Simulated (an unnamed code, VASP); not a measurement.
# Cross-check of LaS between VASP and the unnamed code

Aim: how closely do two programs agree when they are given the same cell, functional and k mesh? The cell is taken from a series of VASP runs on this material, whose earlier steps may have relaxed, scaled or displaced it; both programs get it as it stands.

Method: plane waves, with VASP 6.6.1 beside it; zone-centre phonons at PBEsol with D3(BJ) and zone-centre phonons at r2SCAN, in the unnamed code.

## (1) Set-up

The structure is cubic, space group Fm-3m (No. 225). Conventional cell: a = 5.739 Å, b = 5.739 Å, c = 5.739 Å, α = 90.00°, β = 90.00°, γ = 90.00°. Nearest to La lie 6 S at 2.87 Å. Nearest to S lie 6 La at 2.87 Å. Farther neighbours and most contacts between anions are not listed.

## (2) the unnamed code: zone-centre phonons, PBEsol with D3(BJ)

The unnamed code runs on its default PAW (the set named soft_2) files.

Second derivatives magnify differences that forces hide, and they need a tight electronic threshold.

input.yaml reads:

```yaml
crystal:
  lattice:
    - [0.0, 2.8692645474, 2.8692645474]
    - [2.8692645474, 0.0, 2.8692645474]
    - [2.8692645474, 2.8692645474, 0.0]
  atoms:
    - { symbol: La, position: [0.0, 0.0, 0.0] }
    - { symbol: S, position: [0.5, 0.5, 0.5] }
hamiltonian:
  xc: pbesol
  pseudopotentials: { kind: paw }
  dispersion: d3bj
kpoints:
  mp_grid: { grid: [10, 10, 10] }
scf:
  occupations: { method: methfessel_paxton, width: 0.15 }
phonons:
  method: dfpt
  qpoints: [[0, 0, 0]]
```

Started as:

```
$ dft run input.yaml --threads 4 --pin off --max-ram 9216MiB --backend cpu --events-out ev --progress --plain --runs-dir out
```

Numbers of over 12 decimals in the logs are rounded to 6 here.

The program printed:

```text
Engine: dft, aarch64-unknown-linux-gnu
Pseudopotentials: kind: paw
Pseudopotential: La, paw, valence charge 11, recommended cutoff 420 eV (normal), La.paw
Pseudopotential: S, paw, valence charge 6, recommended cutoff 420 eV (normal), S.paw
Functional definition: PBEsol
  exchange = pbesol_x
  correlation = pbesol_c
Crystal: 2 atoms, lattice volume = 47.243 Å³
Basis set: ecut = 420 eV, 941 PW (Γ), exchange–correlation on 60×60×60 points (8 copies of the dense FFT grid, shifted against one another)
Bands: 13, of which v1, the nominal top of the filled ones, is band 9 counted from 1 (8 counted from 0)
Symmetry: 48 space group operations
k-points: 102 of 1000 (irreducible under 8 space group operations, time reversal used)
Non-local potential: La, projectors of the file, l = 0: 3, l = 1: 2, l = 2: 2, l = 3: 3
Non-local potential: S, projectors of the file, l = 0: 2, l = 1: 2, l = 2: 2
PAW form: soft (Blöchl's): semilocal exchange-correlation on the pseudo side does not see the compensation charge
PAW frozen core: La, regenerated for the run's functional, and the local potential with it (the file was generated under x = pbe(κ = 0.804, μ = 0.219515), c = pbe(β = 0.066725))
PAW frozen core: S, regenerated for the run's functional, and the local potential with it (the file was generated under x = pbe(κ = 0.804, μ = 0.219515), c = pbe(β = 0.066725))
PAW one-centre angular grid: La, 590 points (default); XC on 64 Gauss nodes
PAW one-centre angular grid: S, 110 points (default); XC on 64 Gauss nodes
Initial density: superposition of atomic densities (neutral atoms: chi_scale 0, normalization atom), corrected by the library's trained network
Initial wavefunctions: pseudopotential atomic-orbital guess
Functional: x = pbesol(κ = 0.804, μ = 0.123457), c = pbesol(β = 0.046)
SCF iter   1: F=—  HF=-7051.555757 eV  |F-HF|=—  |Δ(HF+E_count)|=         —  Δρ=4.00e-3  dr2=1.21e-2  ethr=1.77e-3  ⟨swp⟩=4.5  Hψ=6670  notcnv=0
preconditioner: auto → none  [insulator: Δε(μ)=0.110 eV  Ē_g=11.773 eV  σ=0.150 eV  W_gap=0.51  n_scr=14 (ndim 8)  ℏωp=20.9 eV  f_vac=0.000  D(μ)=0.95/eV (n_scr^D=8)  ε∞_Penn≈4.2]
SCF iter   2: F=—  HF=-7051.551810 eV  |F-HF|=—  |Δ(HF+E_count)|=   3.95e-3  S|Δr|=    0.00e0  Δρ=1.58e-3  dr2=1.58e-3  ethr=7.14e-5  ⟨swp⟩=2.1  Hψ=2694  notcnv=0
SCF iter   3: F=—  HF=-7051.551408 eV  |F-HF|=—  |Δ(HF+E_count)|=   4.02e-4  S|Δr|=    0.00e0  Δρ=6.94e-4  dr2=1.28e-4  ethr=9.30e-6  ⟨swp⟩=2.0  Hψ=2143  notcnv=0
SCF iter   4: F=—  HF=-7051.551450 eV  |F-HF|=—  |Δ(HF+E_count)|=   4.17e-5  S|Δr|=    0.00e0  Δρ=2.51e-4  dr2=1.22e-5  ethr=7.54e-7  ⟨swp⟩=2.5  Hψ=1771  notcnv=0
SCF iter   5: F=—  HF=-7051.551459 eV  |F-HF|=—  |Δ(HF+E_count)|=   9.23e-6  S|Δr|=    0.00e0  Δρ=2.24e-5  dr2=8.45e-8  ethr=7.16e-8  ⟨swp⟩=1.1  Hψ=1399  notcnv=0
SCF iter   6: F=—  HF=-7051.551459 eV  |F-HF|=—  |Δ(HF+E_count)|=   5.77e-8  S|Δr|=    0.00e0  Δρ=1.81e-6  dr2=4.38e-10  ethr=4.97e-10  ⟨swp⟩=2.8  Hψ=2222  notcnv=0
SCF iter   7: F=-7051.551459 eV  HF=-7051.551459 eV  |F-HF|=1.82e-12  |Δ(HF+E_count)|=  3.10e-10  S|Δr|=    0.00e0  Δρ=1.08e-7  dr2=3.99e-12  ethr=1.00e-12  ⟨swp⟩=4.9  Hψ=6724  notcnv=0
SCF 1 converged in 7 iterations: F = -7051.551459 eV  dr2 = 3.99e-12
  greatest PAW one-centre occupation: 0.971 electrons in one spin orbital (limit 2), on the La atom at site 0 (counted from 0), in its partial waves of l = 0
DFPT response loops at Γ: preconditioner auto → Kerker (q_TF=auto, 2.301 Å⁻¹) (partly filled bands, converged f_vac=0.000); β = 1.00, the filter's whole step (`scf.mixing.beta` (0.50) is not read by the response loops under this deck's `scf.mixing.preconditioner`; to damp them name `kerker` or `kerker_dos`, under which they read `scf.mixing.beta`, and type it under 1.00, their step now; both keys bind the ground state too); Broyden in place of MSR1
SCF converged after 7 iterations
Stability not checked: this state was not tested for a lower state beside it, because cold or Methfessel-Paxton smearing, or corrected tetrahedra, fill the levels in a way that the test cannot read (fill_not_monotonic; see scf.lower_state_search)
Free energy (F): -7051.551459 eV
Harris-Foulkes:  -7051.551459 eV  (|F-HF|=1.82e-12)
Internal energy: -7051.553272 eV  (E = F + TS)
E sigma→0 (E₀):  -7051.551912 eV
Entropy (-TS):   0.001813 eV (0.906 meV/atom)
Fermi energy:    12.366241 eV
--- Per-component energies (eV) ---
  E_band       = -8.476888
  E_kinetic    = 303.380967
  E_local      = -363.382473  (includes V_loc(G=0)·N_el)
  E_nonlocal   = 126.504727
  E_hartree    = 116.890653
  E_xc         = -236.850468
  E_vxc        = -237.798295  (∫ρ·V_xc dr)
  E_paw        = -5913.812354  (= ΣΔE_a)
  E_vpaw       = -70.963157  (= ΣTr[D̂ρ^β])
  E_aug_tail   = 0.000002  (compensation charges beyond the density's cutoff)
  E_ewald      = -1083.597735
  E_disp       = -0.918048  (pairwise vdW)
  E_core_change = 0.231459  (= ΣΔE_core)
  E_smearing   = 0.001813  (= −TS)
  E_closure    = -0.000000  (closes the sum)
  Σ components = -7051.551459   (vs F -7051.551459, Δ=0.00e0)
--- Band table (eV; the first three rows and the last of 102) ---
  k-point 0: bands = [... 5 lower, 9.1402, 9.1402, 9.1402, 12.5184, 12.5184, 12.5184, 13.5697, 13.5697]
  k-point 1: bands = [... 5 lower, 8.7762, 8.9068, 8.9068, 12.4681, 12.6743, 12.6743, 13.8321, 13.8321]
  k-point 2: bands = [... 5 lower, 7.9987, 8.4126, 8.4126, 12.5071, 13.0866, 13.0866, 14.2133, 14.2133]
  k-point 101: bands = [... 5 lower, 7.6892, 8.7465, 8.7507, 12.1650, 13.4475, 14.3162, 14.3616, 14.3974]
--- Phonons (Γ-DFPT): 2 representative perturbations + reference, on 102 of 1000 k-points (Σ response iterations 6) ---
  k mesh reduced under 8 symmetry operations, with k and −k counted as one. Each operation leaves every solved perturbation unchanged. A smaller set is not used because it would not reduce the number of displacements times k-points to solve
  ASR residual: 9.269e-5 → 0.000e0 eV/Å²; symmetrization residual: 2.994e-6 eV/Å²
  pairwise dispersion correction: d3bj (s6 = 1.0, s8 = 2.9491, a1 = 0.4466, a2_bohr = 6.1742), with the weights of each atom's references fixed at the reference crystal's, and the forces and stress that the weights' published response gives there kept as a pressure on the atom's counted neighbours (hamiltonian.dispersion)
  ASR residual per site (eV/Å²): 2.38e-5 9.27e-5
  Γ frequencies (cm⁻¹): 0.00 0.00 0.00 284.67 284.67 284.67
  non-analytic LO–TO correction: not included (Born effective charges unavailable; polar crystals: no LO–TO splitting at Γ)
--- Phonons (arbitrary-q DFPT): 1 explicit q-point ---
  q = [0, 0, 0] (of the zone-centre solve; hermiticity 7.71e-7, symmetrization 2.81e-14): -0.00 0.00 0.00 284.67 284.67 284.67
  sum rule: each row above includes the acoustic sum rule's correction from the zone centre's row sums; it moved no ω² by more than (0.89 cm⁻¹)²
```

Wall time 4.6 s (4 threads of Arm Neoverse V2, shared host); peak memory 0.55 GiB; 16 s of CPU time.

In the SCF lines HF is the Harris–Foulkes energy and dr2 the Hartree energy of the density residual, in eV; the loop may stop once dr2 is under the threshold and the program's other checks hold. Hψ counts applications of the Hamiltonian.

## (3) VASP: zone-centre phonons, PBEsol with D3(BJ)

The same cell, functional, mesh and smearing now go to VASP, with its own data sets and cutoff.

Lines of VASP's logs that name or quote its potential files are left out.

INCAR reads:

```
SYSTEM = LaS
PREC = Accurate
ENCUT = 450
EDIFF = 1E-08
NELM = 100
ISMEAR = 1
SIGMA = 0.15
LREAL = .FALSE.
ALGO = Normal
GGA = PS
IVDW = 12
NBANDS = 14
LORBIT = 11
LWAVE = .FALSE.
LCHARG = .FALSE.
KPAR = 2
IBRION = 6
NFREE = 2
POTIM = 0.015
NSW = 1
ISIF = 2
```

POSCAR reads:

```
LaS
1.0
    0.0000000000      2.8692645474      2.8692645474
    2.8692645474      0.0000000000      2.8692645474
    2.8692645474      2.8692645474      0.0000000000
La S
1 1
Direct
    0.0000000000      0.0000000000      0.0000000000
    0.5000000000      0.5000000000      0.5000000000
```

KPOINTS reads:

```
Automatic mesh
0
Gamma
10 10 10
0 0 0
```

Potentials, in the order of the species: La and S (PBE family, release 64).

Started as:

```
$ mpirun -np 2 vasp_std
```

The program printed:

```text
[banner, memory and clock lines left out]
running    2 mpi-ranks, on    1 nodes
 distrk:  each k-point on    1 cores,    2 groups
 distr:  one band on    1 cores,    1 groups

 POSCAR found type information on POSCAR LaS
 POSCAR found :  2 types and       2 ions
|                                                                             |
|               ----> ADVICE to this user running VASP <----                  |
|                                                                             |
|     You enforced a specific xc type in the INCAR file but a different       |
|     [... a line on the potential file left out ...]
|     I HOPE YOU KNOW WHAT YOU ARE DOING!                                     |
|                                                                             |

 LDA part: xc-table for (Slater+PW92), standard interpolation
 POSCAR, INCAR and KPOINTS ok, starting setup
 FFT: planning ... GRIDC
 FFT: planning ... GRID_SOFT
 FFT: planning ... GRID
 WAVECAR not read
 entering main loop
       N       E                     dE             d eps       ncg     rms          rms(c)
DAV:   1     0.135166965053E+03    0.13517E+03   -0.56428E+03  1348   0.146E+03
DAV:   2     0.168119275629E+01   -0.13349E+03   -0.12600E+03  1724   0.231E+02
DAV:   3    -0.135041196089E+02   -0.15185E+02   -0.14682E+02  2038   0.107E+02
DAV:   4    -0.142966367810E+02   -0.79252E+00   -0.73470E+00  2282   0.205E+01
DAV:   5    -0.143446103932E+02   -0.47974E-01   -0.47873E-01  2068   0.435E+00    0.518E+00
DAV:   6    -0.141994020497E+02    0.14521E+00   -0.39023E-01  2000   0.316E+00    0.347E+00
DAV:   7    -0.141797350646E+02    0.19667E-01   -0.98142E-02  2290   0.225E+00    0.137E+00
DAV:   8    -0.141798880055E+02   -0.15294E-03   -0.22554E-02  2192   0.135E+00    0.210E-01
DAV:   9    -0.141800770420E+02   -0.18904E-03   -0.54743E-03  2478   0.660E-01    0.107E-01
DAV:  10    -0.141802993069E+02   -0.22226E-03   -0.10156E-03  1864   0.252E-01    0.429E-02
DAV:  11    -0.141803659048E+02   -0.66598E-04   -0.71646E-04  2562   0.220E-01    0.422E-02
DAV:  12    -0.141804041917E+02   -0.38287E-04   -0.11954E-04  1876   0.889E-02    0.214E-02
DAV:  13    -0.141804121133E+02   -0.79217E-05   -0.30095E-05  2488   0.400E-02    0.158E-02
DAV:  14    -0.141804166225E+02   -0.45092E-05   -0.35216E-05  1850   0.517E-02    0.707E-03
DAV:  15    -0.141804170113E+02   -0.38880E-06   -0.35497E-06  2500   0.166E-02    0.730E-03
DAV:  16    -0.141804169926E+02    0.18684E-07   -0.27114E-07  2072   0.350E-03    0.324E-03
DAV:  17    -0.141804169346E+02    0.58066E-07   -0.18463E-07  2318   0.255E-03    0.596E-04
DAV:  18    -0.141804169195E+02    0.15120E-07   -0.12291E-08  1678   0.766E-04    0.365E-04
DAV:  19    -0.141804169132E+02    0.62835E-08   -0.13767E-09  1228   0.465E-04
   1 F= -.15098151E+02 E0= -.15098787E+02  d E =0.190958E-02
[...]
2 F= -.15097273E+02 E0= -.15097908E+02  d E =0.190636E-02
[...]
3 F= -.15097273E+02 E0= -.15097908E+02  d E =0.190637E-02
[...]
4 F= -.15097278E+02 E0= -.15097913E+02  d E =0.190637E-02
 Finite differences progress:
  Degree of freedom:   2/  2
  Displacement:        1/  2
  Total:               3/  4
 bond charge predicted
       N       E                     dE             d eps       ncg     rms          rms(c)
DAV:   1    -0.141748490896E+02    0.46948E-02   -0.74688E-01  2856   0.400E+00    0.338E-01
DAV:   2    -0.141797539061E+02   -0.49048E-02   -0.51704E-02  4896   0.220E+00    0.120E-01
DAV:   3    -0.141796263230E+02    0.12758E-03   -0.10067E-03  4204   0.177E-01    0.759E-02
DAV:   4    -0.141795393381E+02    0.86985E-04   -0.63639E-04  4090   0.139E-01    0.372E-02
DAV:   5    -0.141795461142E+02   -0.67761E-05   -0.10213E-04  4148   0.813E-02    0.141E-02
DAV:   6    -0.141795437588E+02    0.23554E-05   -0.94397E-06  4416   0.209E-02    0.379E-03
DAV:   7    -0.141795438449E+02   -0.86098E-07   -0.25593E-06  4264   0.114E-02    0.640E-03
DAV:   8    -0.141795438449E+02   -0.87994E-10   -0.16848E-07  4494   0.331E-03    0.470E-03
DAV:   9    -0.141795438456E+02   -0.63960E-09   -0.10974E-08  3052   0.120E-03
   5 F= -.15097278E+02 E0= -.15097913E+02  d E =0.190636E-02
 Finite differences progress:
  Degree of freedom:   2/  2
  Displacement:        2/  2
  Total:               4/  4
```

OUTCAR, selected parts (step 3):

```text
ion  position               nearest neighbor table
   1  0.000  0.000  0.000-   2 2.87   2 2.87   2 2.87   2 2.87   2 2.87   2 2.87
   2  0.500  0.500  0.500-   1 2.87   1 2.87   1 2.87   1 2.87   1 2.87   1 2.87

  LATTYP: Found a face centered cubic cell.
 ALAT       =     5.7385290948

 Subroutine GETGRP returns: Found 48 space group operations
 (whereof 48 operations were pure point group operations)

The static configuration has the point symmetry O_h .

 Found     47 irreducible k-points:

   k-points           NKPTS =     47   k-points in BZ     NKDIM =     47   number of bands    NBANDS=     14

   dimension x,y,z NGX =    28 NGY =   28 NGZ =   28
   dimension x,y,z NGXF=    56 NGYF=   56 NGZF=   56

   ENCUT  =  450.0 eV  33.07 Ry    5.75 a.u.   7.02  7.02  7.02*2*pi/ulx,y,z

   NELECT =      17.0000    total number of electrons

 k-points in reciprocal lattice and weights: Automatic mesh
   0.00000000  0.00000000  0.00000000       0.001
   0.10000000  0.00000000  0.00000000       0.008
   0.20000000  0.00000000  0.00000000       0.008
   0.30000000  0.00000000  0.00000000       0.008
   0.40000000  0.00000000  0.00000000       0.008
   0.50000000  0.00000000  0.00000000       0.004
   0.10000000  0.10000000  0.00000000       0.006
   0.20000000  0.10000000  0.00000000       0.024
   0.30000000  0.10000000  0.00000000       0.024
[...]
-0.30000000  0.40000000  0.20000000       0.024
  -0.30000000  0.50000000  0.20000000       0.012

 Edisp (eV)   -0.91773

 average (electrostatic) potential at core
       1 -94.5726       2 -83.0367

 E-fermi :   9.3833

 k-point     1 :       0.0000    0.0000    0.0000
  band No.  band energies     occupation
    ...
      4      -6.9403      2.00000
      5      -4.5761      2.00000
      6       6.1435      2.00000
      7       6.1435      2.00000
      8       6.1436      2.00000
      9       9.5200     -0.02649
     10       9.5206     -0.02785
     11       9.5206     -0.02785
     12      10.5756     -0.00000
     13      10.5766     -0.00000
    ...

 k-point     2 :       0.1000    0.0000    0.0000
  band No.  band energies     occupation
    ...
      4      -6.9471      2.00000
      5      -4.3242      2.00000
      6       5.7780      2.00000
      7       5.9090      2.00000
      8       5.9104      2.00000
      9       9.4773      0.13686
     10       9.6787     -0.01763
     11       9.6789     -0.01755
     12      10.8582     -0.00000
     13      10.8587     -0.00000
    ...

 k-point     3 :       0.2000    0.0000    0.0000
  band No.  band energies     occupation
    ...
      4      -6.9645      2.00000
      5      -3.7934      2.00000
      6       5.0010      2.00000
      7       5.4133      2.00000
      8       5.4142      2.00000
      9       9.5257     -0.03808
     10      10.1024     -0.00000
     11      10.1024     -0.00000
     12      11.2974     -0.00000
     13      11.2975     -0.00000
    ...

 Edisp (eV)   -0.91773

  Total       0.00757     0.00032     0.00032    -0.00000     0.00000     0.00000
  in kB       0.25663     0.01081     0.01081    -0.00000     0.00000     0.00000
  external pressure =        0.09 kB  Pullay stress =        0.00 kB

  energy-cutoff  :      450.00
  volume of cell :       47.24
      direct lattice vectors                 reciprocal lattice vectors
     0.000000000  2.869264547  2.869264547    -0.174260683  0.174260683  0.174260683
     2.869264547  0.000000000  2.869264547     0.174260683 -0.174260683  0.174260683
     2.869264547  2.869264547  0.000000000     0.174260683  0.174260683 -0.174260683

 POSITION                                       TOTAL-FORCE (eV/Angst)
 -----------------------------------------------------------------------------------
      0.00000      0.00000      0.00000        -0.116338      0.000000      0.000000
      2.85426      2.86926      2.86926         0.116338      0.000000      0.000000
 -----------------------------------------------------------------------------------
    total drift:                                0.000176      0.000000      0.000000

  FREE ENERGIE OF THE ION-ELECTRON SYSTEM (eV)
  ---------------------------------------------------
  free  energy   TOTEN  =       -15.0972779604 eV

  energy  without entropy=      -15.0991843206  energy(sigma->0) =      -15.09791341

 Eigenvectors and eigenvalues of the dynamical matrix
 ----------------------------------------------------

   1 f  =    8.531593 THz    53.605583 2PiTHz  284.583326 cm-1    35.283820 meV
             X         Y         Z           dx          dy          dz
      0.000000  0.000000  0.000000     0.000000    0.433604    0.000000
      2.869265  2.869265  2.869265     0.000000   -0.901104    0.000000

   2 f  =    8.531593 THz    53.605583 2PiTHz  284.583326 cm-1    35.283820 meV
             X         Y         Z           dx          dy          dz
      0.000000  0.000000  0.000000    -0.433604    0.000000    0.000000
      2.869265  2.869265  2.869265     0.901104    0.000000    0.000000

   3 f  =    8.531593 THz    53.605583 2PiTHz  284.583326 cm-1    35.283820 meV
             X         Y         Z           dx          dy          dz
      0.000000  0.000000  0.000000     0.000000    0.000000   -0.433604
      2.869265  2.869265  2.869265     0.000000    0.000000    0.901104

   4 f/i=    0.004962 THz     0.031175 2PiTHz    0.165504 cm-1     0.020520 meV
             X         Y         Z           dx          dy          dz
      0.000000  0.000000  0.000000     0.000000   -0.901104    0.000000
      2.869265  2.869265  2.869265     0.000000   -0.433604    0.000000

   5 f/i=    0.004962 THz     0.031175 2PiTHz    0.165504 cm-1     0.020520 meV
             X         Y         Z           dx          dy          dz
      0.000000  0.000000  0.000000     0.901104    0.000000    0.000000
      2.869265  2.869265  2.869265     0.433604    0.000000    0.000000

   6 f/i=    0.004962 THz     0.031175 2PiTHz    0.165504 cm-1     0.020520 meV
             X         Y         Z           dx          dy          dz
      0.000000  0.000000  0.000000     0.000000    0.000000    0.901104
      2.869265  2.869265  2.869265     0.000000    0.000000    0.433604

 ELASTIC MODULI CONTR FROM IONIC RELAXATION (kBar)
 Direction    XX          YY          ZZ          XY          YZ          ZX
 --------------------------------------------------------------------------------
 XX           0.0000      0.0000      0.0000      0.0000      0.0000      0.0000
 YY           0.0000      0.0000      0.0000      0.0000      0.0000      0.0000
 ZZ           0.0000      0.0000      0.0000      0.0000      0.0000      0.0000
 XY           0.0000      0.0000      0.0000      0.0000      0.0000      0.0000
 YZ           0.0000      0.0000      0.0000      0.0000      0.0000      0.0000
 ZX           0.0000      0.0000      0.0000      0.0000      0.0000      0.0000
 --------------------------------------------------------------------------------

 total charge
# of ion       s       p       d       f       tot
--------------------------------------------------
    1        2.025   5.637   0.790   0.187   8.638
    2        1.320   2.435   0.000   0.000   3.755
--------------------------------------------------
tot          3.345   8.072   0.790   0.187  12.394

[... 3 further parts left out ...]
```

CONTCAR:

```
LaS
   1.00000000000000
     0.0000000000000000    2.8692645473999998    2.8692645473999998
     2.8692645473999998    0.0000000000000000    2.8692645473999998
     2.8692645473999998    2.8692645473999998    0.0000000000000000
  La              S
     1     1
Direct
     0.0000000000000000    0.0000000000000000    0.0000000000000000
     0.5026139102463718    0.4973860897536282    0.4973860897536282
```

(Part 1 of 2 ends here.)

[Lines on the potential files, build, host, timing and source positions are cut from VASP's logs without a mark.]

[Logs are printed without paths, hosts, clocks, repeated set-up lines and the standing remarks that a program may print on its own settings, such as how far it seeks lower states.]

[Hosts, paths, dates, database ids (printed as entryN), source tags and the programs' standing remarks are cut or masked in the printed files.]
